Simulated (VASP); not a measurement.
# In3NiP3 in VASP: single point with PBEsol

Aim: the single point of In3NiP3 with PBEsol.

All numbers are computed with VASP 6.6.1; they aren't measurements. Logs are shortened: lines on timing, memory, paths and dates and some standing lists are left out, and cuts for length are marked.

## 1. The cell of the first run

The cell holds a slab with vacuum, 7 atoms: a = 4.157 Å, b = 4.157 Å, c = 26.348 Å, α = 90.00°, β = 90.00°, γ = 90.00°.

## 2. Single point, PBEsol, collinear spin, ferromagnetic start

File INCAR:

```
  PREC = Accurate
  ENCUT = 520
  EDIFF = 1E-7
  ISMEAR = 0
  SIGMA = 0.05
  LREAL = F
  LASPH = T
  NELM = 150
  ALGO = Normal
  ISIF = 2
  LWAVE = F
  LCHARG = F
  ISPIN = 2
  MAGMOM = 0 0 0 0 0 0 2
  LORBIT = 11
  LMAXMIX = 4
  LDIPOL = T
  IDIPOL = 3
  DIPOL = 0.5 0.5 0.490
  GGA = PS
  NBANDS = 45
```

File KPOINTS:

```
regular mesh
0
Gamma
  7 7 1
```

File POSCAR:

```
In3NiP3
1.0
    4.1565024029      0.0000000000      0.0000000000
    0.0000000000      4.1565024029      0.0000000000
    0.0000000000      0.0000000000     26.3477275878
P In Ni
3 3 1
Direct
    0.0000000000      0.5000000000      0.3226084668
    0.5000000000      0.0000000000      0.4341585435
    0.0000000000      0.5000000000      0.5452827423
    0.5000000000      0.5000000000      0.3783835052
    0.0000000000      0.0000000000      0.4893046587
    0.5000000000      0.5000000000      0.6012730440
    0.5000000000      1.0000000000      0.6575223026
```

Potentials or basis: VASP PAW PBE potentials, release 64 (P, In_d, Ni).

Run with:

```
> cat potpaw_PBE.64/P/POTCAR potpaw_PBE.64/In_d/POTCAR potpaw_PBE.64/Ni/POTCAR > POTCAR
> mpirun -np 1 vasp_std > vasp.out
```

OUTCAR:

```text
PREC = Accurate
   ENCUT = 520
   EDIFF = 1E-7
   ISMEAR = 0
   LREAL = F
   LASPH = T
   NELM = 150
   ISIF = 2
   ISPIN = 2
   LORBIT = 11
   GGA = PS

 ion  position               nearest neighbor table
   1  0.000  0.500  0.323-   4 2.55   4 2.55
   2  0.500  0.000  0.434-   5 2.54   5 2.54   4 2.55   4 2.55
   3  0.000  0.500  0.545-   5 2.55   5 2.55   6 2.55   6 2.55
   4  0.500  0.500  0.378-   2 2.55   2 2.55   1 2.55   1 2.55
   5  0.000  0.000  0.489-   2 2.54   2 2.54   3 2.55   3 2.55
   6  0.500  0.500  0.601-   3 2.55   3 2.55   7 2.55   7 2.55
   7  0.500  0.000  0.658-   6 2.55   6 2.55

  LATTYP: Found a simple tetragonal cell.
 ALAT       =     4.1565024029
 C/A-ratio  =     6.3389179252

  Lattice vectors:

 A1 = (   4.1565024029,   0.0000000000,   0.0000000000)
 A2 = (   0.0000000000,   4.1565024029,   0.0000000000)
 A3 = (   0.0000000000,   0.0000000000,  26.3477275878)

Analysis of symmetry for initial positions (statically):
=====================================================================
 Subroutine PRICEL returns:
 Original cell was already a primitive cell.

 Routine SETGRP: Setting up the symmetry group for a
 simple tetragonal supercell.

 Subroutine GETGRP returns: Found  4 space group operations
 (whereof  4 operations were pure point group operations)
 out of a pool of 16 trial point group operations.

The static configuration has the point symmetry C_2v.

Analysis of symmetry for dynamics (positions and initial velocities):
=====================================================================
 Subroutine PRICEL returns:
 Original cell was already a primitive cell.

 Routine SETGRP: Setting up the symmetry group for a
 simple tetragonal supercell.

 Subroutine GETGRP returns: Found  4 space group operations
 (whereof  4 operations were pure point group operations)
 out of a pool of 16 trial point group operations.

The dynamic configuration has the point symmetry C_2v.

Analysis of structural, dynamic, and magnetic symmetry:
=====================================================================
 Subroutine PRICEL returns:
 Original cell was already a primitive cell.

 Routine SETGRP: Setting up the symmetry group for a
 simple tetragonal supercell.

 Subroutine GETGRP returns: Found  4 space group operations
 (whereof  4 operations were pure point group operations)
 out of a pool of 16 trial point group operations.

The overall configuration has the point symmetry C_2v.

 Subroutine INISYM returns: Found  4 space group operations
 (whereof  4 operations are pure point group operations),
 and found     1 'primitive' translations

----------------------------------------------------------------------------------------

                                     Primitive cell

  volume of cell :     455.1968

  direct lattice vectors                    reciprocal lattice vectors
     4.156502403  0.000000000  0.000000000     0.240586893  0.000000000  0.000000000
     0.000000000  4.156502403  0.000000000     0.000000000  0.240586893  0.000000000
     0.000000000  0.000000000 26.347727588     0.000000000  0.000000000  0.037953937

  length of vectors
     4.156502403  4.156502403 26.347727588     0.240586893  0.240586893  0.037953937

  position of ions in fractional coordinates (direct lattice)
     0.000000000  0.500000000  0.322608467
     0.500000000  0.000000000  0.434158543
     0.000000000  0.500000000  0.545282742
     0.500000000  0.500000000  0.378383505
     0.000000000  0.000000000  0.489304659
     0.500000000  0.500000000  0.601273044
     0.500000000  0.000000000  0.657522303

  ion indices of the primitive-cell ions
   primitive index   ion index
                 1           1
                 2           2
                 3           3
                 4           4
                 5           5
                 6           6
                 7           7

----------------------------------------------------------------------------------------

 KPOINTS: regular mesh

Automatic generation of k-mesh.
 Grid dimensions read from file:
 generate k-points for:    7    7    1

 Generating k-lattice:

  Cartesian coordinates                     Fractional coordinates (reciprocal lattice)
     0.034369556  0.000000000  0.000000000     0.142857143  0.000000000  0.000000000
     0.000000000  0.034369556  0.000000000     0.000000000  0.142857143  0.000000000
     0.000000000  0.000000000  0.037953937     0.000000000  0.000000000  1.000000000

  Length of vectors
     0.034369556  0.034369556  0.037953937

  Shift w.r.t. Gamma in fractional coordinates (k-lattice)
     0.000000000  0.000000000  0.000000000

 Subroutine IBZKPT returns following result:
 ===========================================

 Found     16 irreducible k-points:

 Following reciprocal coordinates:
            Coordinates               Weight
  0.000000  0.000000  0.000000      1.000000
  0.142857  0.000000  0.000000      2.000000
  0.000000  0.142857  0.000000      2.000000
  0.285714  0.000000  0.000000      2.000000
  0.000000  0.285714  0.000000      2.000000
  0.428571  0.000000  0.000000      2.000000
[... 8 lines left out ...]
 -0.285714  0.428571  0.000000      4.000000
  0.428571  0.428571  0.000000      4.000000
   k-points           NKPTS =     16   k-points in BZ     NKDIM =     16   number of bands    NBANDS=     45
   number of dos      NEDOS =    301   number of ions     NIONS =      7
   total plane-waves  NPLWV = 200704
   dimension x,y,z NGX =    32 NGY =   32 NGZ =  196
   dimension x,y,z NGXF=    64 NGYF=   64 NGZF=  392
   ions per type =               3   3   1
   NGX,Y,Z   is equivalent  to a cutoff of  12.80, 12.80, 12.37 a.u.
   NGXF,Y,Z  is equivalent  to a cutoff of  25.60, 25.60, 24.73 a.u.
 SYSTEM =  unknown system
   PREC   = accura    normal or accurate (medium, high low for compatibility)
   ISTART =      0    job   : 0-new  1-cont  2-samecut
   ICHARG =      2    charge: 1-file 2-atom 10-const
   ISPIN  =      2    spin polarized calculation?
   LNONCOLLINEAR =      F non collinear calculations
   LSORBIT =      F    spin-orbit coupling
   LASPH  =      T    aspherical Exc in radial PAW
   ENCUT  =  520.0 eV  38.22 Ry    6.18 a.u.   7.73  7.73 48.99*2*pi/ulx,y,z
   NELM   =    150;   NELMIN=  2; NELMDL= -5     # of ELM steps
   EDIFF  = 0.1E-06   stopping-criterion for ELM
   LREAL  =      F    real-space projection
   EDIFFG = 0.1E-05   stopping-criterion for IOM
   NSW    =      0    number of steps for IOM
   IBRION =     -1    ionic relax: 0-MD 1-quasi-New 2-CG
   NFREE  =      0    steps in history (QN), initial steepest desc. (CG)
   ISIF   =      2    stress and relaxation
   ISYM   =      2    0-nonsym 1-usesym 2-fastsym
   POTIM  = 0.5000    time-step for ionic-motion
   TEBEG  =    0.0;   TEEND  =   0.0 temperature during run
   PSTRESS=    0.0 pullay stress
   NELECT =      64.0000    total number of electrons
   NUPDOWN=      -1.0000    fix difference up-down
   EMIN   =  10.00;   EMAX   =-10.00  energy-range for DOS
   EFERMI =   0.00;   METHOD = LEGACY
   ISMEAR =     0;   SIGMA  =   0.05  broadening in eV -4-tet -1-fermi 0-gaus
   EFERMI_NEDOS =   21; number of points for ismear=-14 and -15
   IALGO  =     38    algorithm
   IMIX   =      4    mixing-type and parameters
     AMIX     =   0.40;   BMIX     =  1.00
     AMIX_MAG =   1.60;   BMIX_MAG =  1.00
  volume/ion in A,a.u.               =      65.03       438.83
  Fermi-wavevector in a.u.,A,eV,Ry     =   0.851272  1.608671  9.859655  0.724664
  Thomas-Fermi vector in A             =   1.967379
   LORBIT       =     11    0 simple, 1 ext, 2 COOP (PROOUT), +10 PAW based schemes
   GGA     = PS    functional components
   LHFCALC =     F    Hartree Fock is set to
   AEXX    =    0.0000 exact exchange contribution
   IVDW    =     0    specifies the selected vdW correction
   LEPSILON=     F    determine dielectric tensor
   LRPA    =     F    only Hartree local field effects (RPA)
 spin polarized calculation
 Gauss-broadening in eV      SIGMA  =   0.05
  energy-cutoff  :      520.00
  volume of cell :      455.20
 maximum number of plane-waves:     12292
   NGX = 15   NGY = 15   NGZ = 97

 dipolmoment           0.000000      0.000000      0.065484 electrons x Angstroem

 number of electron      64.0000000 magnetization       1.1323199

 dipolmoment           0.000000      0.000000     -0.184376 electrons x Angstroem

 Free energy of the ion-electron system (eV)
  ---------------------------------------------------
  ext. energy  EPLUGINS =         0.00000000
  ---------------------------------------------------
  free energy    TOTEN  =       -27.95459690 eV

  energy without entropy =      -27.94808237  energy(sigma->0) =      -27.95133964

 E-fermi :  -1.4836     XC(G=0):  -4.2252

 val. band max:       -1.4868820298   @ k =   0.0000   0.4286   0.0000
 cond. band min:      -1.4534447437   @ k =   0.2857   0.0000   0.0000
 fundamental gap:      0.0334372861
 Fermi energy:        -1.4836178192

 spin component 1

 k-point     1 :       0.0000    0.0000    0.0000
  band No.  band energies     occupation
      1     -15.6221      1.00000
      2     -15.4625      1.00000
      3     -15.4597      1.00000
      4     -15.3991      1.00000
      5     -15.3780      1.00000
      6     -15.3303      1.00000
[... 36 lines left out ...]
     43       4.1273      0.00000
     44       4.2561      0.00000

 k-point     2 :       0.1429    0.0000    0.0000
  band No.  band energies     occupation
      1     -15.6139      1.00000
      2     -15.4840      1.00000
      3     -15.4586      1.00000
      4     -15.3927      1.00000
      5     -15.3697      1.00000
      6     -15.3356      1.00000
[... 650 lines left out ...]
 k-point    16 :       0.4286    0.4286    0.0000
  band No.  band energies     occupation
      1     -15.6239      1.00000
      2     -15.5959      1.00000
      3     -15.4077      1.00000
      4     -15.3785      1.00000
      5     -15.3529      1.00000
      6     -15.3418      1.00000
[... 36 lines left out ...]
     43       4.2934      0.00000
     44       5.2505      0.00000
 Fermi energy:        -1.4836178192

 spin component 2

 k-point     1 :       0.0000    0.0000    0.0000
  band No.  band energies     occupation
      1     -15.6159      1.00000
      2     -15.4586      1.00000
      3     -15.4574      1.00000
      4     -15.4053      1.00000
      5     -15.3764      1.00000
      6     -15.3286      1.00000
[... 36 lines left out ...]
     43       4.1754      0.00000
     44       4.3129      0.00000

 k-point     2 :       0.1429    0.0000    0.0000
  band No.  band energies     occupation
      1     -15.6079      1.00000
      2     -15.4793      1.00000
      3     -15.4574      1.00000
      4     -15.3971      1.00000
      5     -15.3690      1.00000
      6     -15.3342      1.00000
[... 650 lines left out ...]
 k-point    16 :       0.4286    0.4286    0.0000
  band No.  band energies     occupation
      1     -15.6232      1.00000
      2     -15.5869      1.00000
      3     -15.4035      1.00000
      4     -15.3771      1.00000
      5     -15.3550      1.00000
      6     -15.3409      1.00000
[... 36 lines left out ...]
     43       4.3419      0.00000
     44       5.2970      0.00000
 [bands above 44 left out]

------------------------ aborting loop because EDIFF is reached ----------------------------------------

 vacuum level on the upper side and lower side of the slab       (xc-potential included)        -1.025         0.871

  FORCE on cell =-STRESS in cart. coord.  units (eV):
  Direction    XX          YY          ZZ          XY          YZ          ZX
  --------------------------------------------------------------------------------------
  -------------------------------------------------------------------------------------
  Total       -1.8699865     -3.6923302      0.0628518      0.0000000      0.0000000      0.0000000
  in kB       -6.5818780    -12.9960651      0.2212223      0.0000000      0.0000000      0.0000000
  external PRESSURE =      -6.4522403 kB  Pullay stress =       0.0000000 kB

 VOLUME and BASIS-vectors are now :
 -----------------------------------------------------------------------------
  energy-cutoff  :      520.00
  volume of cell :      455.20
      direct lattice vectors                 reciprocal lattice vectors
     4.156502403  0.000000000  0.000000000     0.240586893  0.000000000  0.000000000
     0.000000000  4.156502403  0.000000000     0.000000000  0.240586893  0.000000000
     0.000000000  0.000000000 26.347727588     0.000000000  0.000000000  0.037953937

 POSITION                                       TOTAL-FORCE (eV/Angst)
 -----------------------------------------------------------------------------------
      0.00000      2.07825      8.50000         0.000000      0.000000      0.176760
      2.07825      0.00000     11.43909         0.000000      0.000000      0.216193
      0.00000      2.07825     14.36696         0.000000      0.000000     -0.001953
      2.07825      2.07825      9.96955         0.000000      0.000000     -0.392670
      0.00000      0.00000     12.89207         0.000000      0.000000     -0.007874
      2.07825      2.07825     15.84218         0.000000      0.000000      0.000143
      2.07825      0.00000     17.32422         0.000000      0.000000      0.009402
 -----------------------------------------------------------------------------------
    total drift:                                0.000000     -0.000000     -0.001104

  FREE ENERGIE OF THE ION-ELECTRON SYSTEM (eV)
  ---------------------------------------------------
  free  energy   TOTEN  =       -27.9545968989 eV

  energy  without entropy=      -27.9480823718  energy(sigma->0) =      -27.95133964

 vacuum level on the upper side and lower side of the slab         2.674         4.610

 total charge

# of ion       s       p       d       tot
------------------------------------------
    1        1.108   1.272   0.000   2.380
    2        1.041   1.449   0.000   2.491
    3        1.039   1.452   0.000   2.491
    4        0.840   0.776   9.890  11.506
    5        0.837   0.762   9.897  11.497
    6        0.882   0.706   9.877  11.465
    7        0.472   0.083   8.426   8.981
--------------------------------------------------
tot          6.220   6.501  38.090  50.811

 magnetization (x)

# of ion       s       p       d       tot
------------------------------------------
    1        0.006   0.167   0.000   0.172
    2        0.003   0.042   0.000   0.045
    3       -0.000   0.008   0.000   0.008
    4       -0.005   0.003   0.010   0.008
    5       -0.001   0.007   0.003   0.008
    6       -0.009  -0.022  -0.001  -0.031
    7        0.025  -0.005   0.602   0.621
--------------------------------------------------
tot          0.019   0.200   0.613   0.832
```

Run time: 44 min. Hardware: 1 thread of Intel Xeon Platinum 8488C (Sapphire Rapids), shared host; peak memory 0.93 GiB.

What came out:

```yaml
Free_energy: -27.9546 eV
Largest_force: 0.393 eV/Å
Net_moment: 1.13 μB per cell
Site_moments: P +0.17, +0.04, +0.01; In +0.01, -0.03; Ni +0.62 μB
Valence_electrons_inside_the_program's_atomic_spheres: P 2.38, 2.49; In 11.51, 11.50, 11.46; Ni 8.98
```

Forces in eV/Å, atoms in the order of the input:
```
P    0.000  0.000  0.177
P    0.000  0.000  0.216
P    0.000  0.000 -0.002
In   0.000  0.000 -0.393
In   0.000  0.000 -0.008
In   0.000  0.000  0.000
Ni   0.000  0.000  0.009
```

Caveat: the PAW data sets were made with another functional, which shifts forces and pressure a little; spin-orbit coupling is left out, which moves the levels of the heavy elements.
